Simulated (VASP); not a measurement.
# Ge2W (Immm) in VASP: a series of runs

Ge2W is run at these levels: r2SCAN; tasks: single point.

Everything below comes from runs of VASP 6.6.1. Logs are shortened: lines on timing, memory, paths and dates and some standing lists are left out, and cuts for length are marked.

### Step 1. The cell of the first run

Symmetry: Immm, No. 71, orthorhombic system. The conventional cell has a = 3.257 Å, b = 3.340 Å, c = 8.221 Å, α = 90.00°, β = 90.00°, γ = 90.00°. Ge (site symmetry mm2) has 9 Ge at 2.67 to 3.34 Å and 5 W at 2.69 to 2.78 Å within 3.5 Å. Within 3.5 Å of W (site symmetry mmm) lie 10 Ge at 2.69 to 2.78 Å and 4 W at 3.26 to 3.34 Å.

### Step 2. Single point, r2SCAN (uniaxial strain along a: -2.0 %)

File POSCAR:

```
Ge2W
1.0
    3.2566843553      0.0000000000      0.0000000000
    0.0000000000      3.3397630379      0.0000000000
    0.0000000000      0.0000000000      8.2214457336
Ge W
4 2
Direct
    0.0000000000      0.0000000000      0.3377474827
    0.5000000000      0.5000000000      0.1622525173
    0.5000000000      0.5000000000      0.8377474827
    0.0000000000      0.0000000000      0.6622525173
    0.0000000000      0.0000000000      0.0000000000
    0.5000000000      0.5000000000      0.5000000000
```

File INCAR.step1:

```
SYSTEM = Ge2W
PREC = Accurate
ENCUT = 520
ISMEAR = 0
SIGMA = 0.1
LREAL = .FALSE.
LASPH = .TRUE.
NELM = 60
NBANDS = 51
GGA = PE
ALGO = Normal
EDIFF = 1E-4
LWAVE = .TRUE.
LCHARG = .FALSE.
```

File INCAR.step2:

```
SYSTEM = Ge2W
PREC = Accurate
ENCUT = 520
EDIFF = 1E-6
ISMEAR = 0
SIGMA = 0.1
LREAL = .FALSE.
LASPH = .TRUE.
NELM = 60
ALGO = Normal
ISIF = 2
LWAVE = .FALSE.
LCHARG = .FALSE.
METAGGA = R2SCAN
LMIXTAU = .TRUE.
NBANDS = 51
ISTART = 1
```

File KPOINTS:

```
Automatic mesh
0
G
  10 10 6
  0 0 0
```

Potentials or basis: VASP PAW PBE potentials, release 64 (Ge_d, W_sv).

On the command line:

```bash
cat potpaw_PBE.64/Ge_d/POTCAR potpaw_PBE.64/W_sv/POTCAR > POTCAR
cp INCAR.step1 INCAR
mpirun -np 1 vasp_std > vasp.out
cp INCAR.step2 INCAR
mpirun -np 1 vasp_std > vasp.out
```

OUTCAR:

```text
SYSTEM = Ge2W
   PREC = Accurate
   ENCUT = 520
   EDIFF = 1E-6
   ISMEAR = 0
   LREAL = .FALSE.
   LASPH = .TRUE.
   NELM = 60
   ISIF = 2
   METAGGA = R2SCAN
   ISTART = 1

 ion  position               nearest neighbor table
   1  0.000  0.000  0.338-   4 2.67   6 2.69   6 2.69   6 2.69   6 2.69   2 2.74   2 2.74   2 2.74
                             2 2.74   5 2.78
   2  0.500  0.500  0.162-   3 2.67   5 2.69   5 2.69   5 2.69   5 2.69   1 2.74   1 2.74   1 2.74
                             1 2.74   6 2.78
   3  0.500  0.500  0.838-   2 2.67   5 2.69   5 2.69   5 2.69   5 2.69   4 2.74   4 2.74   4 2.74
                             4 2.74   6 2.78
   4  0.000  0.000  0.662-   1 2.67   6 2.69   6 2.69   6 2.69   6 2.69   3 2.74   3 2.74   3 2.74
                             3 2.74   5 2.78
   5  0.000  0.000  0.000-   2 2.69   3 2.69   2 2.69   3 2.69   2 2.69   3 2.69   2 2.69   3 2.69
                             1 2.78   4 2.78
   6  0.500  0.500  0.500-   1 2.69   4 2.69   1 2.69   4 2.69   1 2.69   4 2.69   1 2.69   4 2.69
                             3 2.78   2 2.78

  LATTYP: Found a simple orthorhombic cell.
 ALAT       =     3.2566843553
 B/A-ratio  =     1.0255102041
 C/A-ratio  =     2.5244834429

  Lattice vectors:

 A1 = (   3.2566843553,   0.0000000000,   0.0000000000)
 A2 = (   0.0000000000,   3.3397630379,   0.0000000000)
 A3 = (   0.0000000000,   0.0000000000,   8.2214457336)

Analysis of symmetry for initial positions (statically):
=====================================================================
 Subroutine PRICEL returns following result:

  LATTYP: Found a body centered orthorhombic cell.
 ALAT       =     3.2566843553
 B/A-ratio  =     1.0255102041
 C/A-ratio  =     2.5244834429

  Lattice vectors:

 A1 = (  -1.6283421776,   1.6698815189,   4.1107228668)
 A2 = (   1.6283421777,  -1.6698815189,   4.1107228668)
 A3 = (   1.6283421776,   1.6698815190,  -4.1107228668)

   2 primitive cells build up your supercell.

 Routine SETGRP: Setting up the symmetry group for a
 simple orthorhombic supercell.

 Subroutine GETGRP returns: Found  8 space group operations
 (whereof  8 operations were pure point group operations)
 out of a pool of  8 trial point group operations.

The static configuration has the point symmetry D_2h.

Analysis of symmetry for dynamics (positions and initial velocities):
=====================================================================
 Subroutine PRICEL returns following result:

  LATTYP: Found a body centered orthorhombic cell.
 ALAT       =     3.2566843553
 B/A-ratio  =     1.0255102041
 C/A-ratio  =     2.5244834429

  Lattice vectors:

 A1 = (  -1.6283421776,   1.6698815189,   4.1107228668)
 A2 = (   1.6283421777,  -1.6698815189,   4.1107228668)
 A3 = (   1.6283421776,   1.6698815190,  -4.1107228668)

   2 primitive cells build up your supercell.

 Routine SETGRP: Setting up the symmetry group for a
 simple orthorhombic supercell.

 Subroutine GETGRP returns: Found  8 space group operations
 (whereof  8 operations were pure point group operations)
 out of a pool of  8 trial point group operations.

The dynamic configuration has the point symmetry D_2h.

 Subroutine INISYM returns: Found  8 space group operations
 (whereof  8 operations are pure point group operations),
 and found     2 'primitive' translations

----------------------------------------------------------------------------------------

                                     Primitive cell

  volume of cell :      44.7105

  direct lattice vectors                    reciprocal lattice vectors
    -1.628342178  1.669881519  4.110722867    -0.000000000  0.299422441  0.121633108
     1.628342178 -1.669881519  4.110722867     0.307060768  0.000000000  0.121633108
     1.628342178  1.669881519 -4.110722867     0.307060768  0.299422441  0.000000000

  length of vectors
     4.726314105  4.726314105  4.726314105     0.323184794  0.330274020  0.428882400

  position of ions in fractional coordinates (direct lattice)
     0.337747483  0.337747483  0.000000000
     0.662252517  0.662252517  0.000000000
     0.000000000  0.000000000  0.000000000

  ion indices of the primitive-cell ions
   primitive index   ion index
                 1           1
                 2           4
                 3           5

----------------------------------------------------------------------------------------

 KPOINTS: Automatic mesh

Automatic generation of k-mesh.
 Grid dimensions read from file:
 generate k-points for:   10   10    6

 Generating k-lattice:

  Cartesian coordinates                     Fractional coordinates (reciprocal lattice)
     0.030706077  0.000000000  0.000000000     0.100000000  0.000000000  0.000000000
     0.000000000  0.029942244  0.000000000     0.000000000  0.100000000  0.000000000
     0.000000000  0.000000000  0.020272185     0.000000000  0.000000000  0.166666667

  Length of vectors
     0.030706077  0.029942244  0.020272185

  Shift w.r.t. Gamma in fractional coordinates (k-lattice)
     0.000000000  0.000000000  0.000000000

 Subroutine IBZKPT returns following result:
 ===========================================

 Found    144 irreducible k-points:

 Following reciprocal coordinates:
            Coordinates               Weight
  0.000000  0.000000  0.000000      1.000000
  0.100000  0.000000  0.000000      2.000000
  0.200000  0.000000  0.000000      2.000000
  0.300000  0.000000  0.000000      2.000000
  0.400000  0.000000  0.000000      2.000000
  0.500000  0.000000  0.000000      1.000000
[... 16 lines left out ...]
  0.400000  0.300000  0.000000      4.000000
  0.500000  0.300000  0.000000      2.000000
 [... further k-points ...]
   k-points           NKPTS =    144   k-points in BZ     NKDIM =    144   number of bands    NBANDS=     51
   number of dos      NEDOS =    301   number of ions     NIONS =      6
   total plane-waves  NPLWV =  43008
   dimension x,y,z NGX =    24 NGY =   28 NGZ =   64
   dimension x,y,z NGXF=    48 NGYF=   56 NGZF=  128
   ions per type =               4   2
   NGX,Y,Z   is equivalent  to a cutoff of  12.25, 13.94, 12.94 a.u.
   NGXF,Y,Z  is equivalent  to a cutoff of  24.50, 27.88, 25.88 a.u.
 SYSTEM =  Ge2W
   PREC   = accura    normal or accurate (medium, high low for compatibility)
   ISTART =      1    job   : 0-new  1-cont  2-samecut
   ICHARG =      0    charge: 1-file 2-atom 10-const
   ISPIN  =      1    spin polarized calculation?
   LNONCOLLINEAR =      F non collinear calculations
   LSORBIT =      F    spin-orbit coupling
   LASPH  =      T    aspherical Exc in radial PAW
   ENCUT  =  520.0 eV  38.22 Ry    6.18 a.u.   6.06  6.21 15.29*2*pi/ulx,y,z
   NELM   =     60;   NELMIN=  2; NELMDL=  0     # of ELM steps
   EDIFF  = 0.1E-05   stopping-criterion for ELM
   LREAL  =      F    real-space projection
   EDIFFG = 0.1E-04   stopping-criterion for IOM
   NSW    =      0    number of steps for IOM
   IBRION =     -1    ionic relax: 0-MD 1-quasi-New 2-CG
   NFREE  =      0    steps in history (QN), initial steepest desc. (CG)
   ISIF   =      2    stress and relaxation
   ISYM   =      2    0-nonsym 1-usesym 2-fastsym
   POTIM  = 0.5000    time-step for ionic-motion
   TEBEG  =    0.0;   TEEND  =   0.0 temperature during run
   PSTRESS=    0.0 pullay stress
   NELECT =      84.0000    total number of electrons
   NUPDOWN=      -1.0000    fix difference up-down
   EMIN   =  10.00;   EMAX   =-10.00  energy-range for DOS
   EFERMI =   0.00;   METHOD = LEGACY
   ISMEAR =     0;   SIGMA  =   0.10  broadening in eV -4-tet -1-fermi 0-gaus
   EFERMI_NEDOS =   21; number of points for ismear=-14 and -15
   IALGO  =     38    algorithm
   IMIX   =      4    mixing-type and parameters
     AMIX     =   0.40;   BMIX     =  1.00
     AMIX_MAG =   1.60;   BMIX_MAG =  1.00
  volume/ion in A,a.u.               =      14.90       100.57
  Fermi-wavevector in a.u.,A,eV,Ry     =   1.603324  3.029844 34.975808  2.570649
  Thomas-Fermi vector in A             =   2.700005
   LORBIT       =      0    0 simple, 1 ext, 2 COOP (PROOUT), +10 PAW based schemes
   METAGGA = R2SCAN    functional components
   LHFCALC =     F    Hartree Fock is set to
   AEXX    =    0.0000 exact exchange contribution
   IVDW    =     0    specifies the selected vdW correction
   LEPSILON=     F    determine dielectric tensor
   LRPA    =     F    only Hartree local field effects (RPA)
 non-spin polarized calculation
 Gauss-broadening in eV      SIGMA  =   0.10
  energy-cutoff  :      520.00
  volume of cell :       89.42
 maximum number of plane-waves:      2432
   NGX = 13   NGY = 13   NGZ = 31

 number of electron      83.9999977 magnetization

 Free energy of the ion-electron system (eV)
  ---------------------------------------------------
  ext. energy  EPLUGINS =         0.00000000
  ---------------------------------------------------
  free energy    TOTEN  =      -157.42634921 eV

  energy without entropy =     -157.41828880  energy(sigma->0) =     -157.42231900

 E-fermi :  10.4147     XC(G=0): -14.3870

 val. band max:       10.4089651405   @ k =   0.0000   0.2000   0.0000
 cond. band min:      10.4197751313   @ k =   0.0000   0.4000   0.3333
 fundamental gap:      0.0108099907
 Fermi energy:        10.4146591392

 k-point     1 :       0.0000    0.0000    0.0000
  band No.  band energies     occupation
      1     -65.6237      2.00000
      2     -65.6236      2.00000
      3     -29.2329      2.00000
      4     -29.2234      2.00000
      5     -29.2223      2.00000
      6     -29.2221      2.00000
[... 43 lines left out ...]
     50      14.5628      0.00000
     51      15.6813      0.00000

 k-point     2 :       0.1000    0.0000    0.0000
  band No.  band energies     occupation
      1     -65.6230      2.00000
      2     -65.6230      2.00000
      3     -29.2305      2.00000
      4     -29.2214      2.00000
      5     -29.2205      2.00000
      6     -29.2203      2.00000
[... 43 lines left out ...]
     50      14.8277      0.00000
     51      15.4767      0.00000

 k-point     3 :       0.2000    0.0000    0.0000
  band No.  band energies     occupation
      1     -65.6213      2.00000
      2     -65.6212      2.00000
      3     -29.2388      2.00000
      4     -29.2387      2.00000
      5     -29.2240      2.00000
      6     -29.2163      2.00000
[... 43 lines left out ...]
     50      15.6334      0.00000
     51      16.0561      0.00000
[... 1027 lines left out ...]
 k-point    23 :       0.4000    0.3000    0.0000
  band No.  band energies     occupation
      1     -65.6141      2.00000
      2     -65.6141      2.00000
      3     -29.3345      2.00000
      4     -29.3344      2.00000
      5     -29.3019      2.00000
      6     -29.3018      2.00000
[... 43 lines left out ...]
     50      14.9820      0.00000
     51      15.4566      0.00000

 k-point    24 :       0.5000    0.3000    0.0000
  band No.  band energies     occupation
      1     -65.6135      2.00000
      2     -65.6135      2.00000
      3     -29.3524      2.00000
      4     -29.3524      2.00000
      5     -29.2996      2.00000
      6     -29.2996      2.00000
[... 43 lines left out ...]
     50      14.7418      0.00000
     51      15.9759      0.00000

 [... further k-points ...]

------------------------ aborting loop because EDIFF is reached ----------------------------------------

  FORCE on cell =-STRESS in cart. coord.  units (eV):
  Direction    XX          YY          ZZ          XY          YZ          ZX
  --------------------------------------------------------------------------------------
  -------------------------------------------------------------------------------------
  Total        3.4959429      0.3411181     -0.0969409      0.0000000      0.0000000      0.0000000
  in kB       62.6376416      6.1118938     -1.7369128      0.0000000      0.0000000      0.0000000
  external PRESSURE =      22.3375409 kB  Pullay stress =       0.0000000 kB

 VOLUME and BASIS-vectors are now :
 -----------------------------------------------------------------------------
  energy-cutoff  :      520.00
  volume of cell :       89.42
      direct lattice vectors                 reciprocal lattice vectors
     3.256684355  0.000000000  0.000000000     0.307060768  0.000000000  0.000000000
     0.000000000  3.339763038  0.000000000     0.000000000  0.299422441  0.000000000
     0.000000000  0.000000000  8.221445734     0.000000000  0.000000000  0.121633108

 POSITION                                       TOTAL-FORCE (eV/Angst)
 -----------------------------------------------------------------------------------
      0.00000      0.00000      2.77677         0.000000      0.000000     -0.008199
      1.62834      1.66988      1.33395         0.000000     -0.000000      0.008199
      1.62834      1.66988      6.88750        -0.000000     -0.000000     -0.008199
      0.00000      0.00000      5.44467        -0.000000     -0.000000      0.008199
      0.00000      0.00000      0.00000        -0.000000     -0.000000     -0.000000
      1.62834      1.66988      4.11072        -0.000000      0.000000      0.000000
 -----------------------------------------------------------------------------------
    total drift:                                0.000000     -0.000000      0.000000

  FREE ENERGIE OF THE ION-ELECTRON SYSTEM (eV)
  ---------------------------------------------------
  free  energy   TOTEN  =      -157.4263492079 eV

  energy  without entropy=     -157.4182888007  energy(sigma->0) =     -157.42231900
```

It took 29 min on 1 thread of Oxide Virtual Turin-like, shared host; peak memory 0.54 GiB.

What came out:

| Property | Result |
| --- | --- |
| Free energy | -157.4263 eV |
| Pressure | 2.2 GPa |
| Largest force | 0.008 eV/Å |
| Band gap on the k mesh | zero (bands 42 and 43 overlap by 1.15 eV) |

Forces on the atoms (eV/Å):
```
Ge   0.000  0.000 -0.008
Ge   0.000  0.000  0.008
Ge   0.000  0.000 -0.008
Ge   0.000  0.000  0.008
W    0.000  0.000  0.000
W    0.000  0.000  0.000
```

Caveat: the cell differs from its parent crystal (uniaxial strain along a: -2.0 %); the PAW data sets were made with another functional, which shifts forces and pressure a little; spin-orbit coupling is left out, which moves the levels of the heavy elements.

### Step 3. Single point, r2SCAN (uniaxial strain along a: -2.0 %, then relaxed in part)

File POSCAR:

```
Ge2W
1.0
    3.2566843553      0.0000000000      0.0000000000
    0.0000000000      3.3446673676      0.0000000000
    0.0000000000      0.0000000000      8.2116498533
Ge W
4 2
Direct
    0.0000000000      0.0000000000      0.3377234293
    0.5000000000      0.5000000000      0.1622765707
    0.5000000000      0.5000000000      0.8377234293
    0.0000000000      0.0000000000      0.6622765707
    0.0000000000      0.0000000000      0.0000000000
    0.5000000000      0.5000000000      0.5000000000
```

File INCAR.step1:

```
SYSTEM = Ge2W
ALGO = Normal ; EDIFF = 1E-4
ENCUT = 520 ; GGA = PE
ISMEAR = 0 ; LASPH = .TRUE.
LCHARG = .FALSE. ; LREAL = .FALSE.
LWAVE = .TRUE. ; NBANDS = 51
NELM = 60 ; PREC = Accurate
SIGMA = 0.1
```

File INCAR.step2:

```
SYSTEM = Ge2W
ALGO = Normal ; EDIFF = 1E-6
ENCUT = 520 ; ISIF = 2
ISMEAR = 0 ; ISTART = 1
LASPH = .TRUE. ; LCHARG = .FALSE.
LMIXTAU = .TRUE. ; LREAL = .FALSE.
LWAVE = .FALSE. ; METAGGA = R2SCAN
NBANDS = 51 ; NELM = 60
PREC = Accurate ; SIGMA = 0.1
```

File KPOINTS:

```
k-points
0
G
  10 10 6
  0 0 0
```

Potentials or basis: VASP PAW PBE potentials, release 64 (Ge_d, W_sv).

On the command line:

```bash
cat potpaw_PBE.64/Ge_d/POTCAR potpaw_PBE.64/W_sv/POTCAR > POTCAR
cp INCAR.step1 INCAR
mpirun -np 1 vasp_std > vasp.out
cp INCAR.step2 INCAR
mpirun -np 1 vasp_std > vasp.out
```

It took 56 min on 1 thread of Oxide Virtual Turin-like, shared host; peak memory 0.54 GiB.

The run converged. Its results:

```yaml
Free_energy: -157.4267 eV
Pressure: 2.2 GPa
Largest_force: 0.008 eV/Å
Band_gap_on_the_k_mesh: zero (bands 42 and 43 overlap by 1.13 eV)
```

Forces on the atoms (eV/Å):
```
Ge   0.000  0.000 -0.008
Ge   0.000  0.000  0.008
Ge   0.000  0.000 -0.008
Ge   0.000  0.000  0.008
W    0.000  0.000  0.000
W    0.000  0.000  0.000
```

Stress tensor (GPa, compression positive):
```
6.21 0.00 0.00
0.00 0.19 0.00
0.00 0.00 0.15
```

Levels at points of the mesh, in eV from the Fermi level:
| k point | band 39 | band 40 | band 41 | band 42 | band 43 | band 44 | band 45 | band 46 |
| --- | --- | --- | --- | --- | --- | --- | --- | --- |
| (0.00, 0.00, 0.00) | -1.17 | -0.76 | -0.52 | -0.42 | 0.64 | 0.68 | 2.51 | 3.04 |
| (0.50, 0.00, 0.00) | -2.85 | -2.85 | -0.42 | -0.42 | 2.50 | 2.50 | 2.62 | 2.62 |
| (0.00, 0.50, 0.00) | -2.45 | -2.45 | -0.17 | -0.17 | 2.16 | 2.16 | 2.92 | 2.92 |
| (0.50, 0.50, 0.00) | -3.26 | -3.26 | -1.84 | -1.84 | 2.59 | 2.59 | 2.74 | 2.74 |
| (0.00, 0.00, 0.50) | -1.99 | -1.99 | 0.52 | 0.52 | 0.66 | 0.66 | 1.31 | 1.31 |
| (0.50, 0.00, 0.50) | -2.52 | -2.52 | -0.20 | -0.20 | 2.72 | 2.72 | 3.16 | 3.16 |
| (0.00, 0.50, 0.50) | -2.49 | -2.49 | 0.02 | 0.02 | 2.24 | 2.24 | 3.29 | 3.29 |
| (0.50, 0.50, 0.50) | -2.58 | -2.58 | -2.44 | -2.44 | -0.48 | -0.48 | 2.67 | 2.67 |

Caveat: the cell differs from its parent crystal (uniaxial strain along a: -2.0 %, then relaxed in part); the PAW data sets were made with another functional, which shifts forces and pressure a little; spin-orbit coupling is left out, which moves the levels of the heavy elements.
